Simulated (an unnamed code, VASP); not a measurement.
# AlAs: VASP beside the unnamed code

Wanted: the spread between two codes on one cell, functional and k mesh. The cell is taken from a series of VASP runs on this material, whose earlier steps may have relaxed, scaled or displaced it; both programs get it as it stands.

Main program and level: unnamed code; plane waves, with VASP 6.6.1 beside it; relaxation of cell and atoms at LDA and relaxation of cell and atoms at PBE.

**1. Set-up**

Symmetry: F-43m, No. 216, cubic system. The conventional cell has a = 5.661 Å, b = 5.661 Å, c = 5.661 Å, α = 90.00°, β = 90.00°, γ = 90.00°. Nearest to As lie 4 Al at 2.45 Å. Nearest to Al lie 4 As at 2.45 Å. Farther neighbours are not listed.

Coordinates:

```cif
data_structure
_symmetry_space_group_name_H-M 'F-43m'
_symmetry_Int_Tables_number 216
_cell_length_a 5.6608
_cell_length_b 5.6608
_cell_length_c 5.6608
_cell_angle_alpha 90.000
_cell_angle_beta 90.000
_cell_angle_gamma 90.000
_cell_volume 181.40
loop_
_atom_site_label
_atom_site_type_symbol
_atom_site_symmetry_multiplicity
_atom_site_Wyckoff_symbol
_atom_site_fract_x
_atom_site_fract_y
_atom_site_fract_z
_atom_site_occupancy
As1 As 4 c 0.25000 0.25000 0.25000 1
Al1 Al 4 a 0.00000 0.00000 0.00000 1
```

**2. The unnamed code: relaxation of cell and atoms, LDA**

The unnamed code runs on its default PAW (the set named soft_2) files.

The relaxed volume is the usual yardstick between codes: its relative difference is about their pressure difference at one cell divided by the bulk modulus.

input.yaml

```yaml
crystal:
  lattice:
    - [0.0, 2.8304, 2.8304]
    - [2.8304, 0.0, 2.8304]
    - [2.8304, 2.8304, 0.0]
  atoms:
    - { symbol: As, position: [0.75, 0.75, 0.75] }
    - { symbol: Al, position: [0.0, 0.0, 0.0] }
hamiltonian:
  xc: lda
  pseudopotentials: { kind: paw }
kpoints:
  mp_grid: { grid: [10, 10, 10] }
scf:
  occupations: { method: gaussian, width: 0.03 }
relax:
  f_tol: 0.01
  max_steps: 60
  cell: { stress_tol: 0.05 }
output:
  forces: true
  stress: true
```

Started as:

```
> dft run input.yaml --threads 4 --pin off --max-ram 9216MiB --backend cpu --events-out ev --progress --plain --runs-dir out
```

Numbers of over 12 decimals in the logs are rounded to 6 here.

Log:

```text
Engine: dft, aarch64-unknown-linux-gnu
Pseudopotentials: kind: paw
Pseudopotential: As, paw, valence charge 15, recommended cutoff 420 eV (normal), As.paw
Pseudopotential: Al, paw, valence charge 3, recommended cutoff 420 eV (normal), Al.paw
Functional definition: SPW92
  exchange = slater_x
  correlation = pw_c
Crystal: 2 atoms, lattice volume = 45.350 Å³
Basis set: ecut = 420 eV, 893 PW (Γ)
Bands: 13, of which v1, the nominal top of the filled ones, is band 9 counted from 1 (8 counted from 0)
Symmetry: 24 space group operations
Space group: F-43m (ITA 216), of the structure as read, at distance tolerance 3.6e-5 Å
k-points: 47 of 1000 (time reversal used)
Non-local potential: As, projectors of the file, l = 0: 2, l = 1: 2, l = 2: 3, l = 3: 1
Non-local potential: Al, projectors of the file, l = 0: 2, l = 1: 2, l = 2: 1
PAW form: soft (Blöchl's): semilocal exchange-correlation on the pseudo side does not see the compensation charge
PAW frozen core: As, regenerated for the run's functional, and the local potential with it (the file was generated under x = pbe(κ = 0.804, μ = 0.219515), c = pbe(β = 0.066725))
PAW frozen core: Al, regenerated for the run's functional, and the local potential with it (the file was generated under x = pbe(κ = 0.804, μ = 0.219515), c = pbe(β = 0.066725))
PAW one-centre angular grid: As, 590 points (default); XC on 64 Gauss nodes
PAW one-centre angular grid: Al, 110 points (default); XC on 64 Gauss nodes
Initial density: superposition of atomic densities (neutral atoms: chi_scale 0, normalization atom), corrected by the library's trained network
Initial wavefunctions: pseudopotential atomic-orbital guess
Functional: x = slater, c = lda
SCF iter   1: F=—  HF=-5287.489710 eV  |F-HF|=—  |Δ(HF+E_count)|=         —  Δρ=4.04e-3  dr2=4.12e-3  ethr=1.77e-3  ⟨swp⟩=5.9  Hψ=3777  notcnv=0
preconditioner: auto → none  [insulator: Δε(μ)=1.341 eV  Ē_g=9.854 eV  σ=0.030 eV  W_gap=1.00  n_scr=14 (ndim 8)  ℏωp=15.6 eV  f_vac=0.006  D(μ)=0.00/eV (n_scr^D=0)  ε∞_Penn≈3.5]
SCF iter   2: F=—  HF=-5287.488681 eV  |F-HF|=—  |Δ(HF+E_count)|=   1.03e-3  Δρ=2.01e-3  dr2=8.77e-4  ethr=2.29e-5  ⟨swp⟩=2.0  Hψ=1092  notcnv=0
SCF iter   3: F=—  HF=-5287.488576 eV  |F-HF|=—  |Δ(HF+E_count)|=   1.06e-4  Δρ=2.10e-4  dr2=2.89e-5  ethr=4.87e-6  ⟨swp⟩=1.0  Hψ=611  notcnv=0
SCF iter   4: F=—  HF=-5287.488568 eV  |F-HF|=—  |Δ(HF+E_count)|=   7.19e-6  Δρ=2.76e-5  dr2=3.11e-7  ethr=1.61e-7  ⟨swp⟩=2.0  Hψ=754  notcnv=0
SCF iter   5: F=—  HF=-5287.488568 eV  |F-HF|=—  |Δ(HF+E_count)|=   9.98e-8  Δρ=9.26e-6  dr2=4.70e-8  ethr=1.73e-9  ⟨swp⟩=2.0  Hψ=1034  notcnv=0
SCF iter   6: F=-5287.488568 eV  HF=-5287.488568 eV  |F-HF|=8.71e-9  |Δ(HF+E_count)|=   8.03e-8  Δρ=2.88e-6  dr2=3.93e-9  ethr=2.61e-10  ⟨swp⟩=4.0  Hψ=1868  notcnv=0
SCF 1 converged in 6 iterations: F = -5287.488568 eV  dr2 = 3.93e-9
  greatest PAW one-centre occupation: 0.999 electrons in one spin orbital (limit 2), on the As atom at site 0 (counted from 0), in its partial waves of l = 2
relax step   1: F+E_penalty+E_count = -5287.48856819 eV  Δ(F+E_penalty+E_count) = +0.000e0 eV  max|allowed force component| = 9.888e-17 eV/Å  Δτ_max = 0.0000 Å  P = -1.227 GPa  Ω = 45.350 Å³  (6 SCF iters, dr2 threshold 1.00e-7 eV, accepted)
[...]
relax step   2: F+E_penalty+E_count = -5287.49158747 eV  Δ(F+E_penalty+E_count) = -3.019e-3 eV  max|allowed force component| = 4.301e-17 eV/Å  Δτ_max = 0.0000 Å  P = -0.163 GPa  Ω = 44.692 Å³  energy of the carried Pulay correction = +1.373e-4 eV  (4 SCF iters, dr2 threshold 2.00e-7 eV, accepted)
[...]
relax step   3: F+E_penalty+E_count = -5287.49165786 eV  Δ(F+E_penalty+E_count) = -7.038e-5 eV  max|allowed force component| = 3.036e-17 eV/Å  Δτ_max = 0.0000 Å  P = +0.004 GPa  Ω = 44.592 Å³  energy of the carried Pulay correction = +1.583e-4 eV  (4 SCF iters, dr2 threshold 6.68e-8 eV, accepted)
[...]
relax step   4: F+E_penalty+E_count = -5287.49151172 eV  Δ(F+E_penalty+E_count) = +1.461e-4 eV  max|allowed force component| = 2.851e-17 eV/Å  Δτ_max = 0.0000 Å  P = -0.000 GPa  Ω = 44.592 Å³  stress off target by 1.24e-4 GPa  SCF on the basis re-selected at this cell (its energy is not comparable with the rows above)  (5 SCF iters)
basis re-selected at this cell: Δ(F+E_penalty+E_count) = +1.461e-4 eV, ΔP = -0.005 GPa vs the last step (what re-selecting the basis moved, of the pressure what is left beyond the Pulay correction that the steps carried, after the strain that the cell walked since its last selection, with what the two solves' SCF thresholds leave and, on support functions, any second-order correction that the steps lacked; it is no m [...]
SCF converged after 5 iterations
Free energy (F): -5287.491512 eV
Harris-Foulkes:  -5287.491512 eV  (|F-HF|=0.00e0)
Internal energy: -5287.491512 eV  (E = F + TS)
E sigma→0 (E₀):  -5287.491512 eV
Fermi energy:    6.967124 eV
--- Per-component energies (eV) ---
  E_band       = -269.498342
  E_kinetic    = 127.803210
  E_local      = -2109.408948  (includes V_loc(G=0)·N_el)
  E_nonlocal   = -654.074218
  E_hartree    = 1126.692320
  E_xc         = -118.630044
  E_vxc        = -109.350175  (∫ρ·V_xc dr)
  E_paw        = -2197.472512  (= ΣΔE_a)
  E_vpaw       = 222.147144  (= ΣTr[D̂ρ^β])
  E_aug_tail   = 0.000003  (compensation charges beyond the density's cutoff)
  E_ewald      = -1464.532269
  E_core_change = 2.130947  (= ΣΔE_core)
  E_smearing   = -0.000000  (= −TS)
  E_closure    = -0.000000  (closes the sum)
  Σ components = -5287.491512   (vs F -5287.491512, Δ=0.00e0)
--- Forces (eV/Å), atoms counted from 1 ---
  atom   1  As     0.00000000     0.00000000    -0.00000000
  atom   2  Al     0.00000000     0.00000000     0.00000000
  max |Σ_I F_I| component: 5.86e-17 eV/Å
--- Stress (GPa, compression-positive) ---
       -0.000124       0.000000       0.000000
        0.000000      -0.000124       0.000000
        0.000000       0.000000      -0.000124
  P = ⅓ Tr σ = -0.0001 GPa (-0.001 kbar)
--- Relaxed structure (3 steps of the walk, 3 accepted, 1 SCFs on fresh bases) ---
  F+E_penalty+E_count = -5287.49151172 eV   max|allowed force component| = 2.851e-17 eV/Å   (the final SCF, on the basis selected at the relaxed cell)
  cell:  # Å, volume = 44.5925 Å³
    - [0, 2.814560, 2.814560]
    - [2.814560, 0, 2.814560]
    - [2.814560, 2.814560, 0]
  atoms:
    - { symbol: As, position: [0.750000, 0.750000, 0.750000] }
    - { symbol: Al, position: [0, 0, 0] }
```

Elapsed: 2.4 s, on 4 threads of Arm Neoverse V1, shared host; peak memory 0.34 GiB; 8.4 s of CPU time.

**3. VASP: relaxation of cell and atoms, LDA**

The same cell, functional (in two slightly different forms), mesh and smearing now go to VASP, with its own data sets and cutoff.

Lines of VASP's logs that name or quote its potential files are left out.

INCAR

```
SYSTEM = AlAs
PREC = Accurate
ENCUT = 450
EDIFF = 1E-07
NELM = 100
ISMEAR = 0
SIGMA = 0.03
LREAL = .FALSE.
ALGO = Normal
GGA = CA
NBANDS = 10
LORBIT = 11
LWAVE = .FALSE.
LCHARG = .FALSE.
KPAR = 2
IBRION = 2
NSW = 50
ISIF = 3
EDIFFG = -0.002
```

POSCAR

```
AlAs
1.0
    0.0000000000      2.8304000000      2.8304000000
    2.8304000000      0.0000000000      2.8304000000
    2.8304000000      2.8304000000      0.0000000000
As Al
1 1
Direct
    0.7500000000      0.7500000000      0.7500000000
    0.0000000000      0.0000000000      0.0000000000
```

KPOINTS

```
Automatic mesh
0
Gamma
10 10 10
0 0 0
```

Potentials, in the order of the species: As and Al (LDA family, release 64).

Started as:

```
> mpirun -np 2 vasp_std
```

Log:

```text
[banner, memory and clock lines left out]
running    2 mpi-ranks, on    1 nodes
 distrk:  each k-point on    1 cores,    2 groups
 distr:  one band on    1 cores,    1 groups

 POSCAR found type information on POSCAR AsAl
 POSCAR found :  2 types and       2 ions
 LDA part: xc-table for (Slater(with rela. corr.)+CA(PZ))
 , standard interpolation
 POSCAR, INCAR and KPOINTS ok, starting setup
 FFT: planning ... GRIDC
 FFT: planning ... GRID_SOFT
 FFT: planning ... GRID
 WAVECAR not read
 entering main loop
       N       E                     dE             d eps       ncg     rms          rms(c)
DAV:   1     0.117252197217E+02    0.11725E+02   -0.28768E+03   964   0.534E+02
DAV:   2    -0.100314073364E+02   -0.21757E+02   -0.20828E+02  1226   0.875E+01
DAV:   3    -0.108242145284E+02   -0.79281E+00   -0.79182E+00  1176   0.174E+01
DAV:   4    -0.108293570269E+02   -0.51425E-02   -0.51421E-02  1104   0.165E+00
DAV:   5    -0.108294224465E+02   -0.65420E-04   -0.65419E-04  1150   0.174E-01    0.336E+00
DAV:   6    -0.105738656881E+02    0.25556E+00   -0.42949E-01  1000   0.252E+00    0.189E+00
DAV:   7    -0.105177759570E+02    0.56090E-01   -0.18914E-01  1120   0.177E+00    0.663E-01
DAV:   8    -0.105141626162E+02    0.36133E-02   -0.13576E-02  1000   0.567E-01    0.927E-02
DAV:   9    -0.105141208780E+02    0.41738E-04   -0.77069E-04  1050   0.149E-01    0.428E-02
DAV:  10    -0.105141334461E+02   -0.12568E-04   -0.35848E-05  1032   0.328E-02    0.104E-02
DAV:  11    -0.105141346738E+02   -0.12277E-05   -0.25884E-06  1120   0.949E-03    0.594E-03
DAV:  12    -0.105141343383E+02    0.33547E-06   -0.15071E-06  1018   0.499E-03    0.128E-03
DAV:  13    -0.105141343417E+02   -0.33116E-08   -0.38480E-08   544   0.135E-03
   1 F= -.10514134E+02 E0= -.10514134E+02  d E =-.105141E+02
 curvature:   0.00 expect dE= 0.000E+00 dE for cont linesearch  0.000E+00
 trial: gam= 0.00000 g(F)=  0.309E-47 g(S)=  0.481E-02 ort = 0.000E+00 (trialstep = 0.100E+01)
 search vector abs. value=  0.481E-02
 bond charge predicted
       N       E                     dE             d eps       ncg     rms          rms(c)
DAV:   1    -0.105197889479E+02   -0.56546E-02   -0.10498E-01   994   0.152E+00    0.318E-01
DAV:   2    -0.105162325446E+02    0.35564E-02   -0.69272E-03   986   0.397E-01    0.154E-01
DAV:   3    -0.105153598918E+02    0.87265E-03   -0.30892E-03  1002   0.237E-01    0.598E-02
DAV:   4    -0.105153067734E+02    0.53118E-04   -0.11803E-04  1008   0.575E-02    0.359E-02
DAV:   5    -0.105152935233E+02    0.13250E-04   -0.17628E-05  1066   0.205E-02    0.175E-02
DAV:   6    -0.105152934177E+02    0.10567E-06   -0.45942E-07  1050   0.450E-03    0.385E-03
DAV:   7    -0.105152933898E+02    0.27864E-07   -0.14446E-07   530   0.164E-03
   2 F= -.10515293E+02 E0= -.10515293E+02  d E =-.115905E-02
 trial-energy change:   -0.001159  1 .order   -0.001134   -0.004813    0.002545
 step:   0.6587(harm=  0.6541)  dis= 0.00000  next Energy=   -10.515727 (dE=-0.159E-02)
 bond charge predicted
       N       E                     dE             d eps       ncg     rms          rms(c)
DAV:   1    -0.105162521135E+02   -0.95870E-03   -0.12161E-02   994   0.514E-01    0.108E-01
DAV:   2    -0.105158370976E+02    0.41502E-03   -0.82146E-04   986   0.137E-01    0.521E-02
DAV:   3    -0.105157360273E+02    0.10107E-03   -0.35753E-04  1006   0.807E-02    0.194E-02
DAV:   4    -0.105157296561E+02    0.63712E-05   -0.13957E-05  1006   0.197E-02    0.117E-02
DAV:   5    -0.105157281672E+02    0.14889E-05   -0.20276E-06  1058   0.695E-03    0.586E-03
DAV:   6    -0.105157281565E+02    0.10667E-07   -0.47943E-08   550   0.153E-03
   3 F= -.10515728E+02 E0= -.10515728E+02  d E =-.159381E-02
 curvature:  -0.33 expect dE=-0.156E-07 dE for cont linesearch -0.156E-07
 trial: gam=-0.00314 g(F)=  0.388E-47 g(S)=  0.477E-07 ort = 0.151E-04 (trialstep = 0.932E+00)
 search vector abs. value=  0.100E-09
 reached required accuracy - stopping structural energy minimisation
```

Hardware: 2 MPI ranks of Intel Xeon Platinum 8259CL at 2.50GHz (Skylake/Cascade Lake), shared host.

Parts of OUTCAR (step 3):

```text
ion  position               nearest neighbor table
   1  0.750  0.750  0.750-   2 2.45   2 2.45   2 2.45   2 2.45
   2  0.000  0.000  0.000-   1 2.45   1 2.45   1 2.45   1 2.45

  LATTYP: Found a face centered cubic cell.
 ALAT       =     5.6608000000

 Subroutine GETGRP returns: Found 24 space group operations
 (whereof 24 operations were pure point group operations)

The static configuration has the point symmetry T_d .

 Found     47 irreducible k-points:

   k-points           NKPTS =     47   k-points in BZ     NKDIM =     47   number of bands    NBANDS=     10

   dimension x,y,z NGX =    28 NGY =   28 NGZ =   28
   dimension x,y,z NGXF=    56 NGYF=   56 NGZF=   56

   ENCUT  =  450.0 eV  33.07 Ry    5.75 a.u.   6.92  6.92  6.92*2*pi/ulx,y,z

   NELECT =       8.0000    total number of electrons

 k-points in reciprocal lattice and weights: Automatic mesh
   0.00000000  0.00000000  0.00000000       0.001
   0.10000000  0.00000000  0.00000000       0.008
   0.20000000  0.00000000  0.00000000       0.008
   0.30000000  0.00000000  0.00000000       0.008
   0.40000000  0.00000000  0.00000000       0.008
   0.50000000  0.00000000  0.00000000       0.004
   0.10000000  0.10000000  0.00000000       0.006
   0.20000000  0.10000000  0.00000000       0.024
   0.30000000  0.10000000  0.00000000       0.024
[...]
-0.30000000  0.40000000  0.20000000       0.024
  -0.30000000  0.50000000  0.20000000       0.012

 average (electrostatic) potential at core
       1 -52.8950       2 -74.2544

 E-fermi :   4.0387

 k-point     1 :       0.0000    0.0000    0.0000
  band No.  band energies     occupation
      1      -8.0756      2.00000
      2       3.8878      2.00000
      3       3.8878      2.00000
      4       3.8878      2.00000
      5       5.8691      0.00000
      6       8.1553      0.00000
      7       8.1553      0.00000
      8       8.1553      0.00000
      9      12.5845      0.00000
    ...

 k-point     2 :       0.1000    0.0000    0.0000
  band No.  band energies     occupation
      1      -7.9758      2.00000
      2       2.8305      2.00000
      3       3.7787      2.00000
      4       3.7787      2.00000
      5       6.5220      0.00000
      6       8.3487      0.00000
      7       8.3487      0.00000
      8       8.3509      0.00000
      9      12.4617      0.00000
    ...

 k-point     3 :       0.2000    0.0000    0.0000
  band No.  band energies     occupation
      1      -7.6897      2.00000
      2       1.2182      2.00000
      3       3.5334      2.00000
      4       3.5334      2.00000
      5       6.5912      0.00000
      6       8.6969      0.00000
      7       8.6969      0.00000
      8       9.5256      0.00000
      9      12.0685      0.00000
    ...

  Total       -0.0008116     -0.0008116     -0.0008116      0.0000000      0.0000000     -0.0000000
  in kB       -0.0290299     -0.0290299     -0.0290299      0.0000000      0.0000000     -0.0000000
  external PRESSURE =      -0.0290299 kB  Pullay stress =       0.0000000 kB

  energy-cutoff  :      450.00
  volume of cell :       44.79
      direct lattice vectors                 reciprocal lattice vectors
    -0.000000000  2.818801990  2.818801990    -0.177380320  0.177380320  0.177380320
     2.818801990  0.000000000  2.818801990     0.177380320 -0.177380320  0.177380320
     2.818801990  2.818801990  0.000000000     0.177380320  0.177380320 -0.177380320

 POSITION                                       TOTAL-FORCE (eV/Angst)
 -----------------------------------------------------------------------------------
      4.22820      4.22820      4.22820        -0.000000     -0.000000     -0.000000
      0.00000      0.00000      0.00000         0.000000      0.000000      0.000000
 -----------------------------------------------------------------------------------
    total drift:                               -0.000000     -0.000000     -0.000000

  FREE ENERGIE OF THE ION-ELECTRON SYSTEM (eV)
  ---------------------------------------------------
  free  energy   TOTEN  =       -10.5157281565 eV

  energy  without entropy=      -10.5157281565  energy(sigma->0) =      -10.51572816

 reached required accuracy - stopping structural energy minimisation

 total charge
# of ion       s       p       d       tot
------------------------------------------
    1        1.202   1.699   0.025   2.925
    2        0.412   0.379   0.000   0.791
--------------------------------------------------
tot          1.614   2.078   0.025   3.716

[... 3 further parts left out ...]
```

The run keeps the 24 symmetry operations of its start, so it cannot find a distortion of lower symmetry.

(Continued in part 2 of 2.)

[Lines on the potential files, build, host, timing and source positions are cut from VASP's logs without a mark.]

[Logs are printed without paths, hosts, clocks, repeated set-up lines and the standing remarks that a program may print on its own settings, such as how far it seeks lower states.]

[Hosts, paths, dates, database ids (printed as entryN), source tags and the programs' standing remarks are cut or masked in the printed files.]
